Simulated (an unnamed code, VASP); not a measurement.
# ClO: VASP beside the unnamed code, part 2 of 2

One calculation is typed for both programs; each brings its own data sets. How far apart do they land? The cell is taken from a series of runs on this material, whose earlier steps may have relaxed, scaled, displaced or heated it; both programs get it as it stands.

VASP 6.6.1 and the unnamed code.

So far: Starting point; the unnamed code: relaxation of cell and atoms, PBEsol.

### Step 3. VASP: relaxation of cell and atoms, PBEsol

Level of this step: PBEsol, spin-polarised from an antiferromagnetic start; plane waves and PAW (Cl, O) (VASP).

The same cell, functional, mesh and smearing now go to VASP, with its own data sets.

Lines of VASP's logs that name or quote its potential files are left out.

Contents of INCAR:

```
SYSTEM = ClO
PREC = Accurate
ENCUT = 600
EDIFF = 1E-07
NELM = 200
ISMEAR = 0
SIGMA = 0.1
LREAL = .FALSE.
ALGO = Normal
GGA = PS
NBANDS = 21
ISPIN = 2
MAGMOM = -0 0 1.55 -1.55
LORBIT = 11
LWAVE = .FALSE.
LCHARG = .FALSE.
ISIF = 3
IBRION = 2
NSW = 80
EDIFFG = -0.005
LASPH = .TRUE.
GGA_COMPAT = .FALSE.
NELMIN = 4
KPAR = 2
```

Contents of POSCAR:

```
ClO
1.0
    2.9922330000      2.9922330000      0.0000000000
    2.9922330000      0.0000000000      2.9922330000
    2.9922330000      0.0000000000     -2.9922330000
Cl O
2 2
Direct
    0.0000000000      0.0000000000      0.0000000000
    0.0000000000      0.5000000000      0.5000000000
    0.5000000000      0.2500000000      0.7500000000
    0.5000000000      0.7500000000      0.2500000000
```

Contents of KPOINTS:

```
Automatic mesh
0
Gamma
14 14 14
0 0 0
```

Potentials, in the order of the species: Cl and O (PBE family, release 64).

Run with:

```console
$ mpirun -np 2 vasp_std
```

Numbers of over 12 decimals in the logs are rounded to 6 here.

What it wrote:

```text
[banner, memory and clock lines left out]
running    2 mpi-ranks, on    1 nodes
 distrk:  each k-point on    1 cores,    2 groups
 distr:  one band on    1 cores,    1 groups

 POSCAR found type information on POSCAR ClO
 POSCAR found :  2 types and       4 ions
|                                                                             |
|               ----> ADVICE to this user running VASP <----                  |
|                                                                             |
|     You enforced a specific xc type in the INCAR file but a different       |
|     [... a line on the potential file left out ...]
|     I HOPE YOU KNOW WHAT YOU ARE DOING!                                     |
|                                                                             |

 LDA part: xc-table for (Slater+PW92), standard interpolation
 POSCAR, INCAR and KPOINTS ok, starting setup
 FFT: planning ... GRIDC
 FFT: planning ... GRID_SOFT
 FFT: planning ... GRID
 WAVECAR not read
 entering main loop
       N       E                     dE             d eps       ncg     rms          rms(c)
DAV:   1     0.132895676527E+03    0.13290E+03   -0.14656E+04  8736   0.128E+03
DAV:   2    -0.226144330951E+01   -0.13516E+03   -0.13173E+03 12386   0.244E+02
DAV:   3    -0.863149390967E+01   -0.63701E+01   -0.62966E+01 10711   0.502E+01
DAV:   4    -0.868354759683E+01   -0.52054E-01   -0.52023E-01 10404   0.546E+00
DAV:   5    -0.868411365423E+01   -0.56606E-03   -0.56598E-03 10511   0.570E-01    0.110E+01
DAV:   6    -0.925819135643E+01   -0.57408E+00   -0.12587E+01  9966   0.155E+01    0.115E+01
DAV:   7    -0.849120829198E+01    0.76698E+00   -0.22076E+00 10409   0.987E+00    0.597E+00
DAV:   8    -0.864594187187E+01   -0.15473E+00   -0.22057E+00  9551   0.948E+00    0.532E+00
DAV:   9    -0.848224175902E+01    0.16370E+00   -0.14671E+00 10003   0.659E+00    0.147E+00
DAV:  10    -0.847660038777E+01    0.56414E-02   -0.83180E-02 10692   0.202E+00    0.276E-01
DAV:  11    -0.847957325460E+01   -0.29729E-02   -0.14651E-02  9861   0.743E-01    0.644E-01
DAV:  12    -0.847685027181E+01    0.27230E-02   -0.15961E-02 10527   0.703E-01    0.904E-02
DAV:  13    -0.847691026063E+01   -0.59989E-04   -0.81320E-04 10491   0.188E-01    0.764E-02
DAV:  14    -0.847691201761E+01   -0.17570E-05   -0.97763E-05 10281   0.451E-02    0.361E-02
DAV:  15    -0.847691311542E+01   -0.10978E-05   -0.82832E-06 10511   0.153E-02    0.112E-02
DAV:  16    -0.847691312396E+01   -0.85342E-08   -0.66342E-07 10468   0.527E-03
   1 F= -.84769131E+01 E0= -.84712370E+01  d E =-.847691E+01  mag=    -0.0000
 curvature:   0.00 expect dE= 0.000E+00 dE for cont linesearch  0.000E+00
 trial: gam= 0.00000 g(F)=  0.621E-59 g(S)=  0.513E-04 ort = 0.000E+00 (trialstep = 0.100E+01)
 search vector abs. value=  0.513E-04
 bond charge predicted
       N       E                     dE             d eps       ncg     rms          rms(c)
DAV:   1    -0.847718807795E+01   -0.27496E-03   -0.57287E-03  9441   0.538E-01    0.108E-01
DAV:   2    -0.847701561697E+01    0.17246E-03   -0.61901E-04  9771   0.139E-01    0.585E-02
DAV:   3    -0.847696999733E+01    0.45620E-04   -0.33854E-04 10788   0.927E-02    0.553E-02
DAV:   4    -0.847695545148E+01    0.14546E-04   -0.79371E-05 10031   0.632E-02    0.351E-02
DAV:   5    -0.847695450970E+01    0.94178E-06   -0.16870E-05  9781   0.263E-02    0.193E-02
DAV:   6    -0.847695587479E+01   -0.13651E-05   -0.24877E-06 10571   0.118E-02    0.473E-03
DAV:   7    -0.847695596337E+01   -0.88578E-07   -0.68590E-07  9926   0.569E-03
   2 F= -.84769560E+01 E0= -.84712712E+01  d E =-.428394E-04  mag=     0.0000
 trial-energy change:   -0.000043  1 .order   -0.000040   -0.000051   -0.000029
 step:   1.6137(harm=  2.3109)  dis= 0.00000  next Energy=    -8.476966 (dE=-0.524E-04)
 bond charge predicted
       N       E                     dE             d eps       ncg     rms          rms(c)
DAV:   1    -0.847705483119E+01   -0.98956E-04   -0.21458E-03  9256   0.327E-01    0.664E-02
DAV:   2    -0.847699005551E+01    0.64776E-04   -0.23781E-04  9576   0.860E-02    0.367E-02
DAV:   3    -0.847697198994E+01    0.18066E-04   -0.12738E-04 10701   0.571E-02    0.335E-02
DAV:   4    -0.847696677484E+01    0.52151E-05   -0.30223E-05  9951   0.386E-02    0.218E-02
DAV:   5    -0.847696660847E+01    0.16638E-06   -0.62625E-06  9546   0.160E-02    0.121E-02
DAV:   6    -0.847696746802E+01   -0.85956E-06   -0.10101E-06 10311   0.750E-03    0.303E-03
DAV:   7    -0.847696749554E+01   -0.27514E-07   -0.26435E-07  6336   0.363E-03
   3 F= -.84769675E+01 E0= -.84712695E+01  d E =-.543716E-04  mag=     0.0000
 curvature:  -0.83 expect dE=-0.173E-05 dE for cont linesearch -0.173E-05
 trial: gam=-0.16103 g(F)=  0.101E-58 g(S)=  0.209E-05 ort = 0.104E-04 (trialstep = 0.112E+01)
 search vector abs. value=  0.851E-07
 reached required accuracy - stopping structural energy minimisation
```

OUTCAR, selected parts (step 3):

```text
ion  position               nearest neighbor table
   1  0.000  0.000  0.000-
   2  0.000  0.500  0.500-
   3  0.500  0.250  0.750-
   4  0.500  0.750  0.250-

  LATTYP: Found a face centered cubic cell.
 ALAT       =     5.9844660000

 Subroutine GETGRP returns: Found 48 space group operations
 (whereof 48 operations were pure point group operations)

The static configuration has the point symmetry O_h .

 Found    104 irreducible k-points:

   k-points           NKPTS =    104   k-points in BZ     NKDIM =    104   number of bands    NBANDS=     21

   dimension x,y,z NGX =    36 NGY =   36 NGZ =   36
   dimension x,y,z NGXF=    72 NGYF=   72 NGZF=   72

   ENCUT  =  600.0 eV  44.10 Ry    6.64 a.u.   8.45  8.45  8.45*2*pi/ulx,y,z

   NELECT =      26.0000    total number of electrons

 k-points in reciprocal lattice and weights: Automatic mesh
   0.00000000  0.00000000  0.00000000       0.000
   0.07142857  0.00000000  0.00000000       0.002
   0.14285714  0.00000000  0.00000000       0.002
   0.21428571  0.00000000  0.00000000       0.002
   0.28571429  0.00000000  0.00000000       0.002
   0.35714286  0.00000000  0.00000000       0.002
   0.42857143  0.00000000  0.00000000       0.002
   0.50000000  0.00000000  0.00000000       0.001
   0.00000000  0.07142857  0.00000000       0.003
[...]
-0.28571429  0.21428571  0.21428571       0.004
  -0.28571429  0.28571429  0.21428571       0.009

 average (electrostatic) potential at core
       1 -92.5937       2 -92.5937       3 -72.8995       4 -72.8995

 E-fermi :   3.0946

 spin component 1
 k-point     1 :       0.0000    0.0000    0.0000
  band No.  band energies     occupation
    ...
      9      -0.2209      1.00000
     10      -0.2209      1.00000
     11       0.8514      1.00000
     12       0.8514      1.00000
     13       0.8514      1.00000
     14       4.3385      0.00000
     15       4.3385      0.00000
     16       4.3385      0.00000
     17      12.0872      0.00000
     18      12.0872      0.00000
    ...

 k-point     2 :       0.0714    0.0000    0.0000
  band No.  band energies     occupation
    ...
      9      -0.1213      1.00000
     10      -0.0780      1.00000
     11       0.8265      1.00000
     12       1.0771      1.00000
     13       1.0771      1.00000
     14       4.1668      0.00000
     15       4.3015      0.00000
     16       4.3015      0.00000
     17      12.1550      0.00000
     18      12.3872      0.00000
    ...

 k-point     3 :       0.1429    0.0000    0.0000
  band No.  band energies     occupation
    ...
      9       0.0484      1.00000
     10       0.3302      1.00000
     11       0.7858      1.00000
     12       1.5859      1.00000
     13       1.5859      1.00000
     14       3.7345      0.00000
     15       4.1960      0.00000
     16       4.1960      0.00000
     17      12.3552      0.00000
     18      13.1707      0.00000
    ...

 k-point     4 :       0.2143    0.0000    0.0000
  band No.  band energies     occupation
    ...
      9       0.2589      1.00000
     10       0.7748      1.00000
     11       0.9471      1.00000
     12       2.1492      1.00000
     13       2.1492      1.00000
     14       3.2142      0.04532
     15       4.0433      0.00000
     16       4.0433      0.00000
     17      12.6760      0.00000
     18      14.1707      0.00000
    ...

 k-point     5 :       0.2857    0.0000    0.0000
  band No.  band energies     occupation
    ...
     10       0.7370      1.00000
     11       1.6844      1.00000
     12       2.6090      1.00000
     13       2.6090      1.00000
     14       2.7916      0.99999
     15       3.9021      0.00000
     16       3.9021      0.00000
     17      13.0919      0.00000
     18      14.2314      0.00000
     19      15.1964      0.00000
    ...

 k-point     6 :       0.3571    0.0000    0.0000
  band No.  band energies     occupation
    ...
     10       0.7812      1.00000
     11       2.4192      1.00000
     12       2.6094      1.00000
     13       2.8100      0.99997
     14       2.8100      0.99997
     15       3.8874      0.00000
     16       3.8874      0.00000
     17      13.5492      0.00000
     18      13.6560      0.00000
     19      15.9806      0.00000
    ...

  Total       -0.0075986     -0.0075986     -0.0075986     -0.0000000      0.0000000     -0.0000000
  in kB       -0.2277111     -0.2277111     -0.2277111     -0.0000000      0.0000000     -0.0000000
  external PRESSURE =      -0.2277111 kB  Pullay stress =       0.0000000 kB

  energy-cutoff  :      600.00
  volume of cell :       53.46
      direct lattice vectors                 reciprocal lattice vectors
     2.990039316  2.990039316  0.000000000    -0.000000000  0.334443763 -0.000000000
     2.990039316  0.000000000  2.990039316     0.167221881 -0.167221881  0.167221881
     2.990039316 -0.000000000 -2.990039316     0.167221881 -0.167221881 -0.167221881

 POSITION                                       TOTAL-FORCE (eV/Angst)
 -----------------------------------------------------------------------------------
      0.00000     -0.00000     -0.00000        -0.000000     -0.000000      0.000000
      2.99004      0.00000      0.00000        -0.000000     -0.000000      0.000000
      4.48506      1.49502     -1.49502         0.000000     -0.000000      0.000000
      4.48506      1.49502      1.49502        -0.000000      0.000000     -0.000000
 -----------------------------------------------------------------------------------
    total drift:                                0.000000      0.000000     -0.000000

  FREE ENERGIE OF THE ION-ELECTRON SYSTEM (eV)
  ---------------------------------------------------
  free  energy   TOTEN  =        -8.4769674955 eV

  energy  without entropy=       -8.4655714527  energy(sigma->0) =       -8.47126947

 reached required accuracy - stopping structural energy minimisation

 total charge
# of ion       s       p       d       tot
------------------------------------------
    1        1.643   3.196   0.000   4.839
    2        1.643   3.196   0.000   4.839
    3        1.632   2.942   0.000   4.574
    4        1.632   2.942   0.000   4.574
--------------------------------------------------
tot          6.552  12.274   0.000  18.826

 magnetization (x)
# of ion       s       p       d       tot
------------------------------------------
    1        0.000   0.000   0.000   0.000
    2        0.000   0.000   0.000   0.000
    3        0.011   1.338   0.000   1.350
    4       -0.011  -1.338   0.000  -1.350
--------------------------------------------------
tot         -0.000   0.000   0.000  -0.000

[... 1 further part left out ...]
```

CONTCAR:

```
ClO
   1.00000000000000
     2.9900393156438012    2.9900393156438012    0.0000000000000000
     2.9900393156438012    0.0000000000000000    2.9900393156438012
     2.9900393156438012   -0.0000000000000000   -2.9900393156438012
  Cl              O
     2     2
Direct
     0.0000000000000000    0.0000000000000000    0.0000000000000000
     0.0000000000000000    0.5000000000000000    0.5000000000000000
     0.5000000000000000    0.2500000000000000    0.7500000000000000
     0.5000000000000000    0.7500000000000000    0.2500000000000000
```

### Step 4. Comparison

Known differences besides the potentials themselves: VASP starts from the moments at which the unnamed code ended; the cutoff is 420 eV in the unnamed code and 600 eV in VASP; the unnamed code makes its cores anew for this functional, VASP keeps those of its PBE data sets; the unnamed code adds a Pulay correction to the stress that steers its cell, VASP none; site moments are counted in spheres of each program's own size. Total energies have different zeros and are not compared.

Both answers:

| quantity | unnamed code | VASP | difference |
| --- | --- | --- | --- |
| volume (Å³) | 53.58 | 53.46 | +0.22 % |
| edge a after relaxation, in the typed setting (Å) | 4.232 | 4.229 | +0.07 % |
| moment on O4 (μB) | -1.55 | -1.35 | -0.20 |
| moment on O3 (μB) | 1.55 | 1.35 | +0.20 |

### Step 5. Outcome

* difference in volume (relaxation of cell and atoms, PBEsol): 0.22 %

**Reading.** The difference in volume is 0.22 % (relaxation of cell and atoms, PBEsol), within the 1.2 % picked in this series as the mark of a large difference, as far as the stopping tolerances let one tell. 1 further pair of this series is not shown here. Such differences can come from data sets, numerical settings and the points named under the comparisons, not from the functional's error against experiment.

[Lines on the potential files, build, host, timing and source positions are cut from VASP's logs without a mark.]

[Logs are printed without paths, hosts, clocks, repeated set-up lines and the standing remarks that a program may print on its own settings, such as how far it seeks lower states.]

[Hosts, paths, dates, database ids (printed as entryN), source tags and the programs' standing remarks are cut or masked in the printed files.]

[VASP runs that did not converge can be left out without a line of their own.]
